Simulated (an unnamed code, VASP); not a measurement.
**Te2Pd (Merenskyite) in two plane-wave programs**

Wanted: the spread between two codes on one cell, functional and k mesh.

Calculated with the unnamed code; plane waves, with VASP 6.6.1 beside it; zone-centre phonons at LDA and zone-centre phonons at PBE.

The database entry behind the starting cell has ideal inner coordinates that were not refined, so it need not match the best structure at ambient conditions.

## (1) The structure

Symmetry: P-3m1, No. 164, trigonal system. Conventional cell: a = 4.037 Å, b = 4.037 Å, c = 5.126 Å, α = 90.00°, β = 90.00°, γ = 120.00°. Te has 3 Pd at 2.69 Å nearest. Nearest to Pd lie 6 Te at 2.69 Å. Farther neighbours and most contacts between anions are not listed.

Structure file:

```xyz
3
Lattice="4.0365 0.0000 0.0000 -2.0183 3.4957 0.0000 0.0000 0.0000 5.1262" Properties=species:S:1:pos:R:3 pbc="T T T"
Te    2.0183    1.1652    3.7802
Te    0.0000    2.3305    1.3460
Pd    0.0000    0.0000    0.0000
```

## (2) VASP: zone-centre phonons, LDA

Second derivatives magnify differences that forces hide, and they need a tight electronic threshold.

Lines of VASP's logs that name or quote its potential files are left out.

INCAR reads:

```
SYSTEM = Te2Pd
PREC = Accurate
ENCUT = 450
EDIFF = 1E-08
NELM = 100
ISMEAR = 1
SIGMA = 0.15
LREAL = .FALSE.
ALGO = Normal
GGA = CA
NBANDS = 17
LORBIT = 11
LWAVE = .FALSE.
LCHARG = .FALSE.
KPAR = 4
IBRION = 8
ISIF = 2
```

POSCAR reads:

```
Te2Pd
1.0
    4.0365000000      0.0000000000      0.0000000000
   -2.0182500000      3.4957115424      0.0000000000
    0.0000000000      0.0000000000      5.1262000000
Te Pd
2 1
Direct
    0.6666666667      0.3333333333      0.7374262716
    0.3333333333      0.6666666667      0.2625737284
    0.0000000000      0.0000000000      0.0000000000
```

KPOINTS reads:

```
Automatic mesh
0
Gamma
10 10 8
0 0 0
```

PAW data sets: Te and Pd (LDA family, release 64).

Started as:

```sh
> mpirun -np 4 vasp_std
```

Numbers of over 12 decimals in the logs are rounded to 6 here.

What it wrote:

```text
[banner, memory and clock lines left out]
running    4 mpi-ranks, on    1 nodes
 distrk:  each k-point on    1 cores,    4 groups
 distr:  one band on    1 cores,    1 groups

 POSCAR found type information on POSCAR TePd
 POSCAR found :  2 types and       3 ions
 LDA part: xc-table for (Slater(with rela. corr.)+CA(PZ))
 , standard interpolation
 POSCAR, INCAR and KPOINTS ok, starting setup
 FFT: planning ... GRIDC
 FFT: planning ... GRID_SOFT
 FFT: planning ... GRID
 WAVECAR not read
 entering main loop
       N       E                     dE             d eps       ncg     rms          rms(c)
DAV:   1     0.964608880956E+02    0.96461E+02   -0.84568E+03  3196   0.975E+02
DAV:   2    -0.115045418131E+02   -0.10797E+03   -0.10536E+03  3968   0.197E+02
DAV:   3    -0.154697436889E+02   -0.39652E+01   -0.39296E+01  3752   0.395E+01
DAV:   4    -0.155269349461E+02   -0.57191E-01   -0.57167E-01  4431   0.504E+00
DAV:   5    -0.155280001186E+02   -0.10652E-02   -0.10651E-02  3958   0.584E-01    0.117E+01
DAV:   6    -0.153547372933E+02    0.17326E+00   -0.13141E+00  3355   0.114E+01    0.726E+00
DAV:   7    -0.152888531781E+02    0.65884E-01   -0.58784E-01  3320   0.886E+00    0.350E+00
DAV:   8    -0.152416719353E+02    0.47181E-01   -0.15979E-01  3431   0.408E+00    0.808E-01
DAV:   9    -0.152415325781E+02    0.13936E-03   -0.68263E-03  3834   0.559E-01    0.496E-01
DAV:  10    -0.152412209861E+02    0.31159E-03   -0.18057E-03  3538   0.305E-01    0.102E-01
DAV:  11    -0.152411861550E+02    0.34831E-04   -0.19822E-04  3433   0.953E-02    0.398E-02
DAV:  12    -0.152411863753E+02   -0.22022E-06   -0.13034E-05  4039   0.222E-02    0.166E-02
DAV:  13    -0.152411859813E+02    0.39401E-06   -0.42773E-06  3575   0.178E-02    0.967E-03
DAV:  14    -0.152411859375E+02    0.43728E-07   -0.52892E-07  3574   0.702E-03    0.291E-03
DAV:  15    -0.152411859411E+02   -0.35211E-08   -0.41963E-08  3750   0.187E-03
   1 F= -.15241186E+02 E0= -.15240778E+02  d E =-.122346E-02
 Linear response reoptimize wavefunctions to high precision
DAV:   1    -0.152411859389E+02    0.21732E-08   -0.42124E-09  2818   0.646E-04
DAV:   2    -0.152411859389E+02    0.47748E-11   -0.33966E-10  1752   0.127E-04
 Linear response DOF=           4
 Linear response progress:
  Degree of freedom:   1/  4
       N       E                     dE             d eps       ncg     rms          rms(c)
RMM:   1    -0.447790799942E-01   -0.44779E-01    0.32435E-02 33783   0.107E+00
RMM:   2    -0.439798050453E-01    0.79927E-03   -0.14788E-03 21404   0.228E-01    0.810E-02
RMM:   3    -0.438961403898E-01    0.83665E-04   -0.54584E-05 22571   0.473E-02    0.529E-02
RMM:   4    -0.438228125324E-01    0.73328E-04   -0.16390E-05 23602   0.236E-02    0.750E-03
RMM:   5    -0.438216067859E-01    0.12057E-05   -0.47314E-07 23931   0.457E-03    0.425E-03
RMM:   6    -0.438218779996E-01   -0.27121E-06   -0.20947E-07 24136   0.176E-03    0.114E-03
RMM:   7    -0.438215361960E-01    0.34180E-06   -0.11550E-07 24588   0.406E-04    0.495E-04
RMM:   8    -0.438211881809E-01    0.34802E-06    0.51410E-08 24646   0.154E-04    0.806E-05
RMM:   9    -0.438211347667E-01    0.53414E-07   -0.91109E-09 24868   0.918E-05    0.398E-05
RMM:  10    -0.438211190539E-01    0.15713E-07   -0.80583E-09 24945   0.681E-05    0.981E-06
RMM:  11    -0.438211288803E-01   -0.98263E-08   -0.23863E-08 25900   0.557E-05    0.223E-06
 first order change of Fermi-energy  -0.10707E-04
 force on displaced ion       1 direction 1 :  -3.510  -0.001   0.000
 Linear response progress:
  Degree of freedom:   2/  4
       N       E                     dE             d eps       ncg     rms          rms(c)
RMM:   1    -0.559156031792E-01   -0.55916E-01    0.35100E-02  7642   0.106E+00
RMM:   2    -0.541019052071E-01    0.18137E-02   -0.15499E-03  4983   0.237E-01    0.122E-01
RMM:   3    -0.540190284619E-01    0.82877E-04   -0.20026E-04  5305   0.924E-02    0.861E-02
RMM:   4    -0.539351743350E-01    0.83854E-04   -0.72712E-05  5291   0.552E-02    0.560E-02
RMM:   5    -0.538668906042E-01    0.68284E-04   -0.18047E-05  5449   0.259E-02    0.801E-03
RMM:   6    -0.538704570632E-01   -0.35665E-05   -0.76860E-07  5521   0.385E-03    0.526E-03
RMM:   7    -0.538714024159E-01   -0.94535E-06   -0.36250E-07  5533   0.203E-03    0.903E-04
RMM:   8    -0.538705980550E-01    0.80436E-06    0.61576E-08  5587   0.785E-04    0.519E-04
RMM:   9    -0.538702598882E-01    0.33817E-06   -0.10498E-08  5686   0.135E-04    0.828E-05
RMM:  10    -0.538703077499E-01   -0.47862E-07    0.33526E-09  5791   0.748E-05    0.535E-05
RMM:  11    -0.538702772964E-01    0.30453E-07   -0.31249E-08  5779   0.508E-05    0.112E-05
RMM:  12    -0.538702799191E-01   -0.26226E-08   -0.32071E-09  5939   0.401E-05    0.590E-06
 first order change of Fermi-energy   0.53256E+00
 force on displaced ion       1 direction 3 :   0.000  -0.000  -6.161
 Linear response progress:
  Degree of freedom:   3/  4
       N       E                     dE             d eps       ncg     rms          rms(c)
RMM:   1    -0.260941059951E+00   -0.26094E+00   -0.26857E-01 12894   0.338E+00
RMM:   2    -0.256709909134E+00    0.42312E-02   -0.61554E-03 11590   0.493E-01    0.148E-01
RMM:   3    -0.256928526196E+00   -0.21862E-03   -0.14799E-04 12514   0.879E-02    0.905E-02
RMM:   4    -0.257499499228E+00   -0.57097E-03   -0.26572E-04 12877   0.934E-02    0.137E-02
RMM:   5    -0.257435826672E+00    0.63673E-04   -0.65970E-06 13145   0.179E-02    0.779E-03
RMM:   6    -0.257407317856E+00    0.28509E-04   -0.34712E-06 12960   0.102E-02    0.135E-03
RMM:   7    -0.257405991800E+00    0.13261E-05   -0.42418E-07 13249   0.327E-03    0.120E-03
RMM:   8    -0.257398577648E+00    0.74142E-05   -0.27823E-07 13491   0.826E-04    0.589E-04
RMM:   9    -0.257392768256E+00    0.58094E-05   -0.82295E-08 13297   0.997E-04    0.748E-05
RMM:  10    -0.257392903421E+00   -0.13517E-06   -0.11015E-07 13697   0.250E-04    0.348E-05
RMM:  11    -0.257392976922E+00   -0.73501E-07   -0.28395E-08 13728   0.105E-04    0.156E-05
RMM:  12    -0.257393092214E+00   -0.11529E-06   -0.25686E-08 13827   0.937E-05    0.151E-06
RMM:  13    -0.257393091662E+00    0.55187E-09   -0.23766E-08 13757   0.771E-05    0.544E-07
 first order change of Fermi-energy  -0.44225E-04
 force on displaced ion       3 direction 1 :  -9.364   0.000   0.000
 Linear response progress:
  Degree of freedom:   4/  4
       N       E                     dE             d eps       ncg     rms          rms(c)
RMM:   1    -0.268604666701E+00   -0.26860E+00   -0.27251E-01  5451   0.338E+00
RMM:   2    -0.264241929307E+00    0.43627E-02   -0.61976E-03  4805   0.515E-01    0.158E-01
RMM:   3    -0.264353049285E+00   -0.11112E-03   -0.19921E-04  5179   0.996E-02    0.920E-02
RMM:   4    -0.264770159108E+00   -0.41711E-03   -0.34162E-04  5261   0.101E-01    0.162E-02
RMM:   5    -0.264715784408E+00    0.54375E-04   -0.13030E-05  5315   0.234E-02    0.860E-03
RMM:   6    -0.264700651404E+00    0.15133E-04   -0.25215E-06  5363   0.867E-03    0.210E-03
RMM:   7    -0.264700426303E+00    0.22510E-06   -0.61175E-07  5361   0.426E-03    0.122E-03
RMM:   8    -0.264691839293E+00    0.85870E-05   -0.70062E-08  5532   0.105E-03    0.573E-04
RMM:   9    -0.264685851745E+00    0.59875E-05   -0.39362E-08  5478   0.801E-04    0.101E-04
RMM:  10    -0.264685788610E+00    0.63136E-07   -0.18887E-08  5561   0.287E-04    0.313E-05
RMM:  11    -0.264685635693E+00    0.15292E-06    0.11810E-08  5712   0.118E-04    0.117E-05
RMM:  12    -0.264685591827E+00    0.43865E-07   -0.54715E-08  5795   0.104E-04    0.576E-06
RMM:  13    -0.264685629212E+00   -0.37384E-07   -0.40084E-08  5590   0.959E-05    0.126E-06
RMM:  14    -0.264685629226E+00   -0.14128E-10   -0.40291E-08  5265   0.885E-05    0.611E-07
 first order change of Fermi-energy  -0.19975E-03
 force on displaced ion       3 direction 3 :  -0.000   0.000  -8.242
 Linear response finished
```

From OUTCAR (step 2):

```text
ion  position               nearest neighbor table
   1  0.667  0.333  0.737-   3 2.69   3 2.69   3 2.69   2 3.37   2 3.37   2 3.37   2 3.56   2 3.56
                             2 3.56
   2  0.333  0.667  0.263-   3 2.69   3 2.69   3 2.69   1 3.37   1 3.37   1 3.37   1 3.56   1 3.56
                             1 3.56
   3  0.000  0.000  0.000-   1 2.69   2 2.69   1 2.69   2 2.69   1 2.69   2 2.69

  LATTYP: Found a hexagonal cell.
 ALAT       =     4.0365000000
 C/A-ratio  =     1.2699616004

 Subroutine GETGRP returns: Found 12 space group operations
 (whereof 12 operations were pure point group operations)

The static configuration has the point symmetry D_3d.

 Found     94 irreducible k-points:

   k-points           NKPTS =     94   k-points in BZ     NKDIM =     94   number of bands    NBANDS=     17

   dimension x,y,z NGX =    28 NGY =   28 NGZ =   36
   dimension x,y,z NGXF=    56 NGYF=   56 NGZF=   72

   ENCUT  =  450.0 eV  33.07 Ry    5.75 a.u.   6.98  6.98  8.87*2*pi/ulx,y,z

   NELECT =      22.0000    total number of electrons

 k-points in reciprocal lattice and weights: Automatic mesh
   0.00000000  0.00000000  0.00000000       0.001
   0.10000000 -0.00000000  0.00000000       0.007
   0.20000000 -0.00000000  0.00000000       0.007
   0.30000000  0.00000000  0.00000000       0.007
   0.40000000 -0.00000000  0.00000000       0.007
   0.50000000 -0.00000000  0.00000000       0.004
   0.10000000  0.10000000  0.00000000       0.007
   0.20000000  0.10000000  0.00000000       0.015
   0.30000000  0.10000000  0.00000000       0.015
[...]
0.40000000  0.20000000  0.50000000       0.007
   0.30000000  0.30000000  0.50000000       0.007

 average (electrostatic) potential at core
       1 -87.4542       2 -87.4542       3 -73.2894

  Total       -0.8962567     -0.8962567     -0.8354957      0.0000000      0.0000000      0.0000000
  in kB      -19.8521210    -19.8521210    -18.5062627      0.0000000      0.0000000      0.0000000
  external PRESSURE =     -19.4035016 kB  Pullay stress =       0.0000000 kB

  energy-cutoff  :      450.00
  volume of cell :       72.33
      direct lattice vectors                 reciprocal lattice vectors
     4.036500000  0.000000000  0.000000000     0.247739378  0.143032397  0.000000000
    -2.018250000  3.495711542  0.000000000     0.000000000  0.286064793  0.000000000
     0.000000000  0.000000000  5.126200000     0.000000000  0.000000000  0.195076275

 POSITION                                       TOTAL-FORCE (eV/Angst)
 -----------------------------------------------------------------------------------
      2.01825      1.16524      3.78019        -0.000000      0.000000      0.001910
     -0.00000      2.33047      1.34601         0.000000     -0.000000     -0.001910
      0.00000      0.00000      0.00000         0.000000      0.000000      0.000000
 -----------------------------------------------------------------------------------
    total drift:                                0.000000      0.000000     -0.000000

 Eigenvectors and eigenvalues of the dynamical matrix
 ----------------------------------------------------

   1 f  =    5.520758 THz    34.687945 2PiTHz  184.152664 cm-1    22.832010 meV
             X         Y         Z           dx          dy          dz
      2.018250  1.165237  3.780195    -0.000000    0.383703   -0.000000
     -0.000000  2.330474  1.346005    -0.000000    0.383703   -0.000000
      0.000000  0.000000  0.000000     0.000000   -0.839966    0.000000

   2 f  =    5.520758 THz    34.687945 2PiTHz  184.152664 cm-1    22.832010 meV
             X         Y         Z           dx          dy          dz
      2.018250  1.165237  3.780195     0.383703    0.000000   -0.000000
     -0.000000  2.330474  1.346005     0.383703    0.000000    0.000000
      0.000000  0.000000  0.000000    -0.839966   -0.000000    0.000000

   3 f  =    5.180127 THz    32.547699 2PiTHz  172.790444 cm-1    21.423275 meV
             X         Y         Z           dx          dy          dz
      2.018250  1.165237  3.780195    -0.000000   -0.000000   -0.383828
     -0.000000  2.330474  1.346005    -0.000000   -0.000000   -0.383828
      0.000000  0.000000  0.000000     0.000000    0.000000    0.839852

   4 f  =    3.961824 THz    24.892877 2PiTHz  132.152240 cm-1    16.384782 meV
             X         Y         Z           dx          dy          dz
      2.018250  1.165237  3.780195     0.000000   -0.000000    0.707107
     -0.000000  2.330474  1.346005     0.000000   -0.000000   -0.707107
      0.000000  0.000000  0.000000    -0.000000    0.000000    0.000000

   5 f  =    2.114852 THz    13.288005 2PiTHz   70.543860 cm-1     8.746320 meV
             X         Y         Z           dx          dy          dz
      2.018250  1.165237  3.780195    -0.000021   -0.707107   -0.000000
     -0.000000  2.330474  1.346005     0.000021    0.707107    0.000000
      0.000000  0.000000  0.000000     0.000000   -0.000000    0.000000

   6 f  =    2.114852 THz    13.288005 2PiTHz   70.543860 cm-1     8.746320 meV
             X         Y         Z           dx          dy          dz
      2.018250  1.165237  3.780195     0.707107   -0.000021    0.000000
     -0.000000  2.330474  1.346005    -0.707107    0.000021   -0.000000
      0.000000  0.000000  0.000000    -0.000000    0.000000    0.000000

   7 f/i=    0.001029 THz     0.006463 2PiTHz    0.034311 cm-1     0.004254 meV
             X         Y         Z           dx          dy          dz
      2.018250  1.165237  3.780195     0.190909    0.562428    0.000000
     -0.000000  2.330474  1.346005     0.190909    0.562428    0.000000
      0.000000  0.000000  0.000000     0.174417    0.513844    0.000000

   8 f/i=    0.001029 THz     0.006463 2PiTHz    0.034311 cm-1     0.004254 meV
             X         Y         Z           dx          dy          dz
      2.018250  1.165237  3.780195    -0.562428    0.190909    0.000000
     -0.000000  2.330474  1.346005    -0.562428    0.190909   -0.000000
      0.000000  0.000000  0.000000    -0.513844    0.174417    0.000000

   9 f/i=    0.002055 THz     0.012909 2PiTHz    0.068534 cm-1     0.008497 meV
             X         Y         Z           dx          dy          dz
      2.018250  1.165237  3.780195    -0.000000   -0.000000   -0.593865
     -0.000000  2.330474  1.346005    -0.000000   -0.000000   -0.593865
      0.000000  0.000000  0.000000     0.000000    0.000000   -0.542815

 ELASTIC MODULI CONTR FROM IONIC RELAXATION (kBar)
 Direction    XX          YY          ZZ          XY          YZ          ZX
 --------------------------------------------------------------------------------
 XX        -485.9674    -90.6878   -288.8454     -0.0000    306.7890      0.0000
 YY         -90.6878   -485.9674   -288.8454     -0.0000   -306.7890      0.0000
 ZZ        -288.8454   -288.8454   -289.3641     -0.0000     -0.0000      0.0000
 XY          -0.0000     -0.0000     -0.0000   -197.6398      0.0000    229.6680
 YZ         306.7890   -306.7890     -0.0000      0.0000   -476.2175     -0.0000
 ZX           0.0000      0.0000      0.0000    229.6680     -0.0000   -266.8866
 --------------------------------------------------------------------------------
```

[end of part 1 of 2]

[Lines on the potential files, build, host, timing and source positions are cut from VASP's logs without a mark.]

[Logs are printed without paths, hosts, clocks, repeated set-up lines and the standing remarks that a program may print on its own settings, such as how far it seeks lower states.]

[Hosts, paths, dates, database ids (printed as entryN), source tags and the programs' standing remarks are cut or masked in the printed files.]
